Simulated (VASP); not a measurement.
# CaB2H8 (Fddd) in VASP: further runs

The runs below take CaB2H8 through single point, with PBEsol+D3(BJ).

Everything below comes from runs of VASP 6.6.1. Logs are shortened: lines on timing, memory, paths and dates and some standing lists are left out, and cuts for length are marked.

### 1 The cell of the first run

The structure is orthorhombic, space group Fddd (No. 70). Conventional cell: a = 7.220 Å, b = 8.491 Å, c = 12.402 Å, α = 90.00°, β = 90.00°, γ = 90.00°. Ca (site symmetry 222) has 12 H at 2.29 to 2.43 Å and 6 B at 2.80 to 2.84 Å within 3.0 Å. B (site symmetry 2) has 4 H at 1.22 to 1.23 Å within 1.6 Å. Within 1.6 Å of H (site symmetry 1) lie 1 B at 1.22 Å. H (site symmetry 1) has 1 B at 1.23 Å within 1.7 Å.

### 2 Single point, PBEsol+D3(BJ)

Contents of INCAR:

```
ALGO = Normal ; EDIFF = 1E-6
ENCUT = 520 ; GGA = PS
ISIF = 2 ; ISMEAR = 0
IVDW = 12 ; LASPH = T
LCHARG = T ; LELF = T
LREAL = Auto ; LVHAR = T
LWAVE = F ; NBANDS = 41
NELM = 80 ; PREC = Accurate
SIGMA = 0.01
```

Contents of KPOINTS:

```
k-points
0
Gamma
  4 4 4
```

Contents of POSCAR:

```
CaB2H8
1.0
    0.0000000000      4.2455254639      6.2010374151
    3.6099792333      0.0000000000      6.2010374151
    3.6099792333      4.2455254639      0.0000000000
Ca B H
2 4 16
Direct
    0.5000000000      0.5000000000      0.5000000000
    0.7500000000      0.7500000000      0.7500000000
    0.7293306917      0.7293306917      0.2706693083
    0.2706693083      0.2706693083      0.7293306917
    0.5206693083      0.5206693083      0.9793306917
    0.9793306917      0.9793306917      0.5206693083
    0.3297649495      0.5968572672      0.9377788300
    0.5968572672      0.3297649495      0.1355989533
    0.9377788300      0.1355989533      0.3297649495
    0.1355989533      0.9377788300      0.5968572672
    0.9202350505      0.6531427328      0.3122211700
    0.6531427328      0.9202350505      0.1144010467
    0.3122211700      0.1144010467      0.9202350505
    0.1144010467      0.3122211700      0.6531427328
    0.5355297724      0.8101288389      0.4711170119
    0.8101288389      0.5355297724      0.1832243768
    0.4711170119      0.1832243768      0.5355297724
    0.1832243768      0.4711170119      0.8101288389
    0.7144702276      0.4398711611      0.7788829881
    0.4398711611      0.7144702276      0.0667756232
    0.7788829881      0.0667756232      0.7144702276
    0.0667756232      0.7788829881      0.4398711611
```

Potentials or basis: VASP PAW PBE potentials, release 64 (Ca_sv, B, H).

On the command line:

```
> cat potpaw_PBE.64/Ca_sv/POTCAR potpaw_PBE.64/B/POTCAR potpaw_PBE.64/H/POTCAR > POTCAR
> mpirun -np 1 vasp_std > vasp.out
```

OUTCAR:

```text
EDIFF = 1E-6
   ENCUT = 520
   GGA = PS
   ISIF = 2
   ISMEAR = 0
   IVDW = 12
   LASPH = T
   LREAL = Auto
   NELM = 80
   PREC = Accurate
 IVDW          = 12

 ion  position               nearest neighbor table
   1  0.500  0.500  0.500-
   2  0.750  0.750  0.750-
   3  0.729  0.729  0.271-  11 1.22  12 1.22  15 1.23  16 1.23
   4  0.271  0.271  0.729-  13 1.22  14 1.22  18 1.23  17 1.23
   5  0.521  0.521  0.979-   7 1.22   8 1.22  19 1.23  20 1.23
   6  0.979  0.979  0.521-   9 1.22  10 1.22  22 1.23  21 1.23
   7  0.330  0.597  0.938-   5 1.22
   8  0.597  0.330  0.136-   5 1.22
   9  0.938  0.136  0.330-   6 1.22
  10  0.136  0.938  0.597-   6 1.22
  11  0.920  0.653  0.312-   3 1.22
  12  0.653  0.920  0.114-   3 1.22
[... 8 lines left out ...]
  21  0.779  0.067  0.714-   6 1.23
  22  0.067  0.779  0.440-   6 1.23

  LATTYP: Found a face centered orthorhombic cell.
 ALAT       =     7.2199584666
 B/A-ratio  =     1.1760526002
 C/A-ratio  =     1.7177487776

  Lattice vectors:

 A1 = (   0.0000000000,   4.2455254639,   6.2010374151)
 A2 = (   3.6099792333,   0.0000000000,   6.2010374151)
 A3 = (   3.6099792333,   4.2455254639,   0.0000000000)

Analysis of symmetry for initial positions (statically):
=====================================================================
 Subroutine PRICEL returns:
 Original cell was already a primitive cell.

 Routine SETGRP: Setting up the symmetry group for a
 face centered orthorhombic supercell.

 Subroutine GETGRP returns: Found  8 space group operations
 (whereof  4 operations were pure point group operations)
 out of a pool of  8 trial point group operations.

The static configuration has the point symmetry D_2 .
 The point group associated with its full space group is D_2h.

Analysis of symmetry for dynamics (positions and initial velocities):
=====================================================================
 Subroutine PRICEL returns:
 Original cell was already a primitive cell.

 Routine SETGRP: Setting up the symmetry group for a
 face centered orthorhombic supercell.

 Subroutine GETGRP returns: Found  8 space group operations
 (whereof  4 operations were pure point group operations)
 out of a pool of  8 trial point group operations.

The dynamic configuration has the point symmetry D_2 .
 The point group associated with its full space group is D_2h.

 Subroutine INISYM returns: Found  8 space group operations
 (whereof  4 operations are pure point group operations),
 and found     1 'primitive' translations

----------------------------------------------------------------------------------------

                                     Primitive cell

  volume of cell :     190.0774

  direct lattice vectors                    reciprocal lattice vectors
     0.000000000  4.245525464  6.201037415    -0.138504952  0.117771052  0.080631670
     3.609979233  0.000000000  6.201037415     0.138504952 -0.117771052  0.080631670
     3.609979233  4.245525464  0.000000000     0.138504952  0.117771052 -0.080631670

  length of vectors
     7.515141482  7.175291986  5.572830208     0.198884661  0.198884661  0.198884661

  position of ions in fractional coordinates (direct lattice)
     0.500000000  0.500000000  0.500000000
     0.750000000  0.750000000  0.750000000
     0.729330692  0.729330692  0.270669308
     0.270669308  0.270669308  0.729330692
     0.520669308  0.520669308  0.979330692
     0.979330692  0.979330692  0.520669308
[... 14 lines left out ...]
     0.778882988  0.066775623  0.714470228
     0.066775623  0.778882988  0.439871161

  ion indices of the primitive-cell ions
   primitive index   ion index
                 1           1
                 2           2
                 3           3
                 4           4
                 5           5
                 6           6
[... 14 lines left out ...]
                21          21
                22          22

----------------------------------------------------------------------------------------

 KPOINTS: k-points

Automatic generation of k-mesh.
[... 57 lines left out ...]
      6     -21.2456      2.00000
[... 28 lines left out ...]
     35       6.1499      0.00000
     36       6.2318      0.00000

 k-point     3 :       0.5000    0.0000   -0.0000
  band No.  band energies     occupation
      1     -40.1216      2.00000
      2     -40.1188      2.00000
      3     -21.3004      2.00000
      4     -21.2809      2.00000
      5     -21.2660      2.00000
      6     -21.2459      2.00000
[... 28 lines left out ...]
     35       6.3998      0.00000
     36       6.4425      0.00000

 k-point     4 :       0.2500    0.2500    0.0000
  band No.  band energies     occupation
      1     -40.1222      2.00000
      2     -40.1183      2.00000
      3     -21.2979      2.00000
      4     -21.2682      2.00000
      5     -21.2659      2.00000
      6     -21.2498      2.00000
[... 28 lines left out ...]
     35       5.7781      0.00000
     36       6.4049      0.00000

 k-point     5 :       0.5000    0.2500   -0.0000
  band No.  band energies     occupation
      1     -40.1212      2.00000
      2     -40.1193      2.00000
      3     -21.2925      2.00000
      4     -21.2767      2.00000
      5     -21.2679      2.00000
      6     -21.2535      2.00000
[... 421 lines left out ...]
 k-point    16 :       0.5000    0.0000    0.5000
  band No.  band energies     occupation
      1     -40.1202      2.00000
      2     -40.1202      2.00000
      3     -21.2924      2.00000
      4     -21.2924      2.00000
      5     -21.2606      2.00000
      6     -21.2606      2.00000
[... 28 lines left out ...]
     35       6.4613      0.00000
     36       6.4613      0.00000

 k-point    17 :      -0.2500    0.2500    0.5000
  band No.  band energies     occupation
      1     -40.1202      2.00000
      2     -40.1202      2.00000
      3     -21.2966      2.00000
      4     -21.2966      2.00000
      5     -21.2584      2.00000
      6     -21.2584      2.00000
[... 28 lines left out ...]
     35       5.8610      0.00000
     36       5.8610      0.00000

 k-point    18 :       0.0000    0.5000    0.5000
  band No.  band energies     occupation
      1     -40.1202      2.00000
      2     -40.1202      2.00000
      3     -21.3002      2.00000
      4     -21.3002      2.00000
      5     -21.2570      2.00000
      6     -21.2570      2.00000
[... 28 lines left out ...]
     35       6.2188      0.00000
     36       6.2188      0.00000
 [bands above 36 left out]

------------------------ aborting loop because EDIFF is reached ----------------------------------------

 Edisp (eV)   -1.40198

 E8    (eV) :    -0.7634

  FORCE on cell =-STRESS in cart. coord.  units (eV):
  Direction    XX          YY          ZZ          XY          YZ          ZX
  --------------------------------------------------------------------------------------
  -------------------------------------------------------------------------------------
  Total       0.05237     0.07483     0.03722     0.00000     0.00000     0.00000
  in kB       0.44141     0.63076     0.31373     0.00000     0.00000     0.00000
  external pressure =        0.46 kB  Pullay stress =        0.00 kB

 VOLUME and BASIS-vectors are now :
 -----------------------------------------------------------------------------
  energy-cutoff  :      520.00
  volume of cell :      190.08
      direct lattice vectors                 reciprocal lattice vectors
     0.000000000  4.245525464  6.201037415    -0.138504952  0.117771052  0.080631670
     3.609979233  0.000000000  6.201037415     0.138504952 -0.117771052  0.080631670
     3.609979233  4.245525464  0.000000000     0.138504952  0.117771052 -0.080631670

 POSITION                                       TOTAL-FORCE (eV/Angst)
 -----------------------------------------------------------------------------------
      3.60998      4.24553      6.20104        -0.000000     -0.000000      0.000000
      5.41497      6.36829      9.30156        -0.000000     -0.000000      0.000000
      3.60998      4.24553      9.04521        -0.000000     -0.000000      0.001810
      3.60998      4.24553      3.35686        -0.000000     -0.000000     -0.001810
      5.41497      6.36829      6.45738        -0.000000     -0.000000     -0.001810
      5.41497      6.36829     12.14573        -0.000000     -0.000000      0.001810
[... 14 lines left out ...]
      2.82028      6.34007      5.24396         0.017015      0.002350     -0.009147
      4.39968      2.15098      5.24396        -0.017015     -0.002350     -0.009147
 -----------------------------------------------------------------------------------
    total drift:                               -0.000000      0.000000      0.000000

  FREE ENERGIE OF THE ION-ELECTRON SYSTEM (eV)
  ---------------------------------------------------
  free  energy   TOTEN  =       -93.9527859768 eV

  energy  without entropy=      -93.9527859768  energy(sigma->0) =      -93.95278598
```

Run time: 4.1 min. Hardware: 1 thread of Intel Xeon 6975P-C (Granite Rapids), shared host; peak memory 0.4 GiB.

Results:

* Free energy: -93.9528 eV
* Pressure: 0.0 GPa
* Largest force: 0.023 eV/Å
* Band gap on the k mesh: 4.33 eV
* Dispersion energy per atom: -0.064 eV

Forces in eV/Å, atoms in the order of the input:
```
Ca   0.000  0.000  0.000
Ca   0.000  0.000  0.000
B    0.000  0.000  0.002
B    0.000  0.000 -0.002
B    0.000  0.000 -0.002
B    0.000  0.000  0.002
H    0.007 -0.016 -0.015
H   -0.007  0.016 -0.015
H   -0.007 -0.016  0.015
H    0.007  0.016  0.015
H   -0.007  0.016  0.015
H    0.007 -0.016  0.015
H    0.007  0.016 -0.015
H   -0.007 -0.016 -0.015
H    0.017 -0.002 -0.009
H   -0.017  0.002 -0.009
H   -0.017 -0.002  0.009
H    0.017  0.002  0.009
H   -0.017  0.002  0.009
H    0.017 -0.002  0.009
H    0.017  0.002 -0.009
H   -0.017 -0.002 -0.009
```

Caveat: the PAW data sets were made with another functional, which shifts forces and pressure a little.

### 3 Single point, PBEsol+D3(BJ)

This run uses another cell than the first one, of 9.88 Å³/atom.

Contents of INCAR:

```
PREC = Accurate ; ENCUT = 520
EDIFF = 1E-6 ; ISMEAR = 0
SIGMA = 0.01 ; LREAL = Auto
LASPH = T ; NELM = 60
ALGO = Normal ; ISIF = 2
LWAVE = F ; LCHARG = F
GGA = PS ; IVDW = 12
NBANDS = 41
```

Contents of KPOINTS:

```
Automatic mesh
0
Gamma
  4 4 4
```

Contents of POSCAR:

```
CaB2H8
1.0
    0.0000000000      4.3948520000      6.5890680000
    3.7512250000      0.0000000000      6.5890680000
    3.7512250000      4.3948520000      0.0000000000
Ca B H
2 4 16
Direct
    0.5000000000      0.5000000000      0.5000000000
    0.7500000000      0.7500000000      0.7500000000
    0.7207070000      0.7207070000      0.2792930000
    0.2792930000      0.2792930000      0.7207070000
    0.5292930000      0.5292930000      0.9707070000
    0.9707070000      0.9707070000      0.5292930000
    0.3515864787      0.5983546325      0.9221851591
    0.5983546325      0.3515864787      0.1278737297
    0.9221851591      0.1278737297      0.3515864787
    0.1278737297      0.9221851591      0.5983546325
    0.8984135213      0.6516453675      0.3278148409
    0.6516453675      0.8984135213      0.1221262703
    0.3278148409      0.1221262703      0.8984135213
    0.1221262703      0.3278148409      0.6516453675
    0.5308438004      0.8042014086      0.4678987294
    0.8042014086      0.5308438004      0.1970560615
    0.4678987294      0.1970560615      0.5308438004
    0.1970560615      0.4678987294      0.8042014086
    0.7191561996      0.4457985914      0.7821012706
    0.4457985914      0.7191561996      0.0529439385
    0.7821012706      0.0529439385      0.7191561996
    0.0529439385      0.7821012706      0.4457985914
```

Potentials or basis: VASP PAW PBE potentials, release 64 (Ca_sv, B, H).

On the command line:

```
> cat potpaw_PBE.64/Ca_sv/POTCAR potpaw_PBE.64/B/POTCAR potpaw_PBE.64/H/POTCAR > POTCAR
> mpirun -np 1 vasp_std > vasp.out
```

Run time: 4.5 min. Hardware: 1 thread of Intel Xeon 6975P-C (Granite Rapids), shared host; peak memory 0.43 GiB.

The run converged. Its results:

```
Free energy                : -93.7480 eV
Pressure                   : -2.4 GPa
Largest force              : 0.054 eV/Å
Band gap on the k mesh     : 4.73 eV
Dispersion energy per atom : -0.055 eV
```

Forces in eV/Å, atoms in the order of the input:
```
Ca   0.000  0.000  0.000
Ca   0.000  0.000  0.000
B    0.000  0.000 -0.054
B    0.000  0.000  0.054
B    0.000  0.000  0.054
B    0.000  0.000 -0.054
H    0.006 -0.015 -0.014
H   -0.006  0.015 -0.014
H   -0.006 -0.015  0.014
H    0.006  0.015  0.014
H   -0.006  0.015  0.014
H    0.006 -0.015  0.014
H    0.006  0.015 -0.014
H   -0.006 -0.015 -0.014
H    0.016 -0.001 -0.009
H   -0.016  0.001 -0.009
H   -0.016 -0.001  0.009
H    0.016  0.001  0.009
H   -0.016  0.001  0.009
H    0.016 -0.001  0.009
H    0.016  0.001 -0.009
H   -0.016 -0.001 -0.009
```

Stress tensor (GPa, compression positive):
```
-2.25  0.00  0.00
 0.00 -2.53  0.00
 0.00  0.00 -2.39
```

Levels at points of the mesh, in eV from the valence-band top:
| k point | band 20 | band 21 | band 22 | band 23 | band 24 | band 25 | band 26 | band 27 | band 28 | band 29 |
| --- | --- | --- | --- | --- | --- | --- | --- | --- | --- | --- |
| (0.00, 0.00, 0.00) | -0.72 | -0.49 | -0.24 | -0.24 | 0.00 | 4.73 | 5.41 | 5.60 | 5.94 | 5.95 |
| (0.50, 0.00, 0.00) | -0.82 | -0.64 | -0.61 | -0.52 | -0.31 | 5.38 | 5.64 | 6.24 | 6.40 | 6.41 |
| (0.50, 0.50, 0.00) | -0.87 | -0.68 | -0.68 | -0.50 | -0.50 | 5.29 | 5.29 | 5.48 | 5.48 | 6.65 |
| (0.50, 0.00, 0.50) | -0.87 | -0.52 | -0.52 | -0.49 | -0.49 | 6.23 | 6.23 | 6.45 | 6.45 | 6.91 |
| (0.00, 0.50, 0.50) | -0.93 | -0.72 | -0.72 | -0.07 | -0.07 | 6.01 | 6.01 | 6.40 | 6.40 | 6.96 |

Caveat: the PAW data sets were made with another functional, which shifts forces and pressure a little. A k mesh can miss the band edges.

### 4 Single point, PBEsol+D3(BJ)

This run uses another cell than the first one, of 9.88 Å³/atom.

Contents of INCAR:

```
SYSTEM = CaB2H8
PREC = Accurate ; ENCUT = 520
EDIFF = 1E-7 ; ISMEAR = 0
SIGMA = 0.01 ; LREAL = Auto
LASPH = .TRUE. ; NELM = 60
ALGO = Normal ; ISIF = 2
LWAVE = .FALSE. ; LCHARG = .FALSE.
GGA = PS ; IVDW = 12
NBANDS = 41
```

Contents of KPOINTS:

```
Automatic mesh
0
G
  4 4 4
  0 0 0
```

Contents of POSCAR:

```
CaB2H8
1.0
    0.0000000000      4.3948520000      6.5890680000
    3.7512250000      0.0000000000      6.5890680000
    3.7512250000      4.3948520000      0.0000000000
Ca B H
2 4 16
Direct
    0.5000000000      0.5000000000      0.5000000000
    0.7500000000      0.7500000000      0.7500000000
    0.7207070000      0.7207070000      0.2792930000
    0.2792930000      0.2792930000      0.7207070000
    0.5292930000      0.5292930000      0.9707070000
    0.9707070000      0.9707070000      0.5292930000
    0.3527240000      0.5974350000      0.9225570000
    0.5974350000      0.3527240000      0.1272840000
    0.9225570000      0.1272840000      0.3527240000
    0.1272840000      0.9225570000      0.5974350000
    0.8972760000      0.6525650000      0.3274430000
    0.6525650000      0.8972760000      0.1227160000
    0.3274430000      0.1227160000      0.8972760000
    0.1227160000      0.3274430000      0.6525650000
    0.5323280000      0.8032780000      0.4674550000
    0.8032780000      0.5323280000      0.1969390000
    0.4674550000      0.1969390000      0.5323280000
    0.1969390000      0.4674550000      0.8032780000
    0.7176720000      0.4467220000      0.7825450000
    0.4467220000      0.7176720000      0.0530610000
    0.7825450000      0.0530610000      0.7176720000
    0.0530610000      0.7825450000      0.4467220000
```

On the command line:

```
> cat potpaw_PBE.64/Ca_sv/POTCAR potpaw_PBE.64/B/POTCAR potpaw_PBE.64/H/POTCAR > POTCAR
> mpirun -np 1 vasp_std > vasp.out
```

Run time: 5 min. Hardware: 1 thread of Intel Xeon 6975P-C (Granite Rapids), shared host; peak memory 0.42 GiB.

The run converged. Its results:

```
Free energy                : -93.7391 eV
Pressure                   : -1.8 GPa
Largest force              : 0.153 eV/Å
Band gap on the k mesh     : 4.77 eV
Dispersion energy per atom : -0.055 eV
```

Forces on the atoms (eV/Å):
```
Ca   0.000  0.000  0.000
Ca   0.000  0.000  0.000
B    0.000  0.000 -0.058
B    0.000  0.000  0.058
B    0.000  0.000  0.058
B    0.000  0.000 -0.058
H    0.027 -0.127 -0.082
H   -0.027  0.127 -0.082
H   -0.027 -0.127  0.082
H    0.027  0.127  0.082
H   -0.027  0.127  0.082
H    0.027 -0.127  0.082
H    0.027  0.127 -0.082
H   -0.027 -0.127 -0.082
H    0.115 -0.019 -0.078
H   -0.115  0.019 -0.078
H   -0.115 -0.019  0.078
H    0.115  0.019  0.078
H   -0.115  0.019  0.078
H    0.115 -0.019  0.078
H    0.115  0.019 -0.078
H   -0.115 -0.019 -0.078
```

Stress tensor (GPa, compression positive):
```
-1.72  0.00  0.00
 0.00 -1.95  0.00
 0.00  0.00 -1.88
```

Levels at points of the mesh, in eV from the valence-band top:
| k point | band 22 | band 23 | band 24 | band 25 | band 26 | band 27 |
| --- | --- | --- | --- | --- | --- | --- |
| (0.00, 0.00, 0.00) | -0.23 | -0.22 | 0.00 | 4.77 | 5.44 | 5.64 |
| (0.50, 0.00, 0.00) | -0.59 | -0.51 | -0.30 | 5.41 | 5.68 | 6.27 |
| (0.50, 0.50, 0.00) | -0.66 | -0.48 | -0.48 | 5.33 | 5.33 | 5.51 |
| (0.50, 0.00, 0.50) | -0.52 | -0.46 | -0.46 | 6.26 | 6.26 | 6.47 |
| (0.00, 0.50, 0.50) | -0.70 | -0.06 | -0.06 | 6.05 | 6.05 | 6.42 |

Caveat: the PAW data sets were made with another functional, which shifts forces and pressure a little.

### 5 Overview

```csv
cell,gap on the mesh (eV),pressure (GPa),largest force (eV/Å)
"a = 7.515, b = 7.175, c = 5.573 Å, angles 71.0, 64.5, 44.5°, 22 atoms, atomic positions A",4.33,0.0,0.02
"a = 7.920, b = 7.582, c = 5.778 Å, angles 71.3, 65.0, 43.7°, 22 atoms, atomic positions B",4.73,-2.4,0.05
"a = 7.920, b = 7.582, c = 5.778 Å, angles 71.3, 65.0, 43.7°, 22 atoms, atomic positions C",4.77,-1.8,0.15
```

Alike in all rows: task single point; level PBEsol+D3(BJ); potentials or basis VASP PAW PBE potentials, release 64 (Ca_sv, B, H); no spin polarisation; k mesh 4 × 4 × 4; cutoff (eV) 520; smearing gaussian 0.01 eV.

Caveats: the PAW data sets were made with another functional, which shifts forces and pressure a little.

Absolute energies hang on the potentials; compare differences alone.
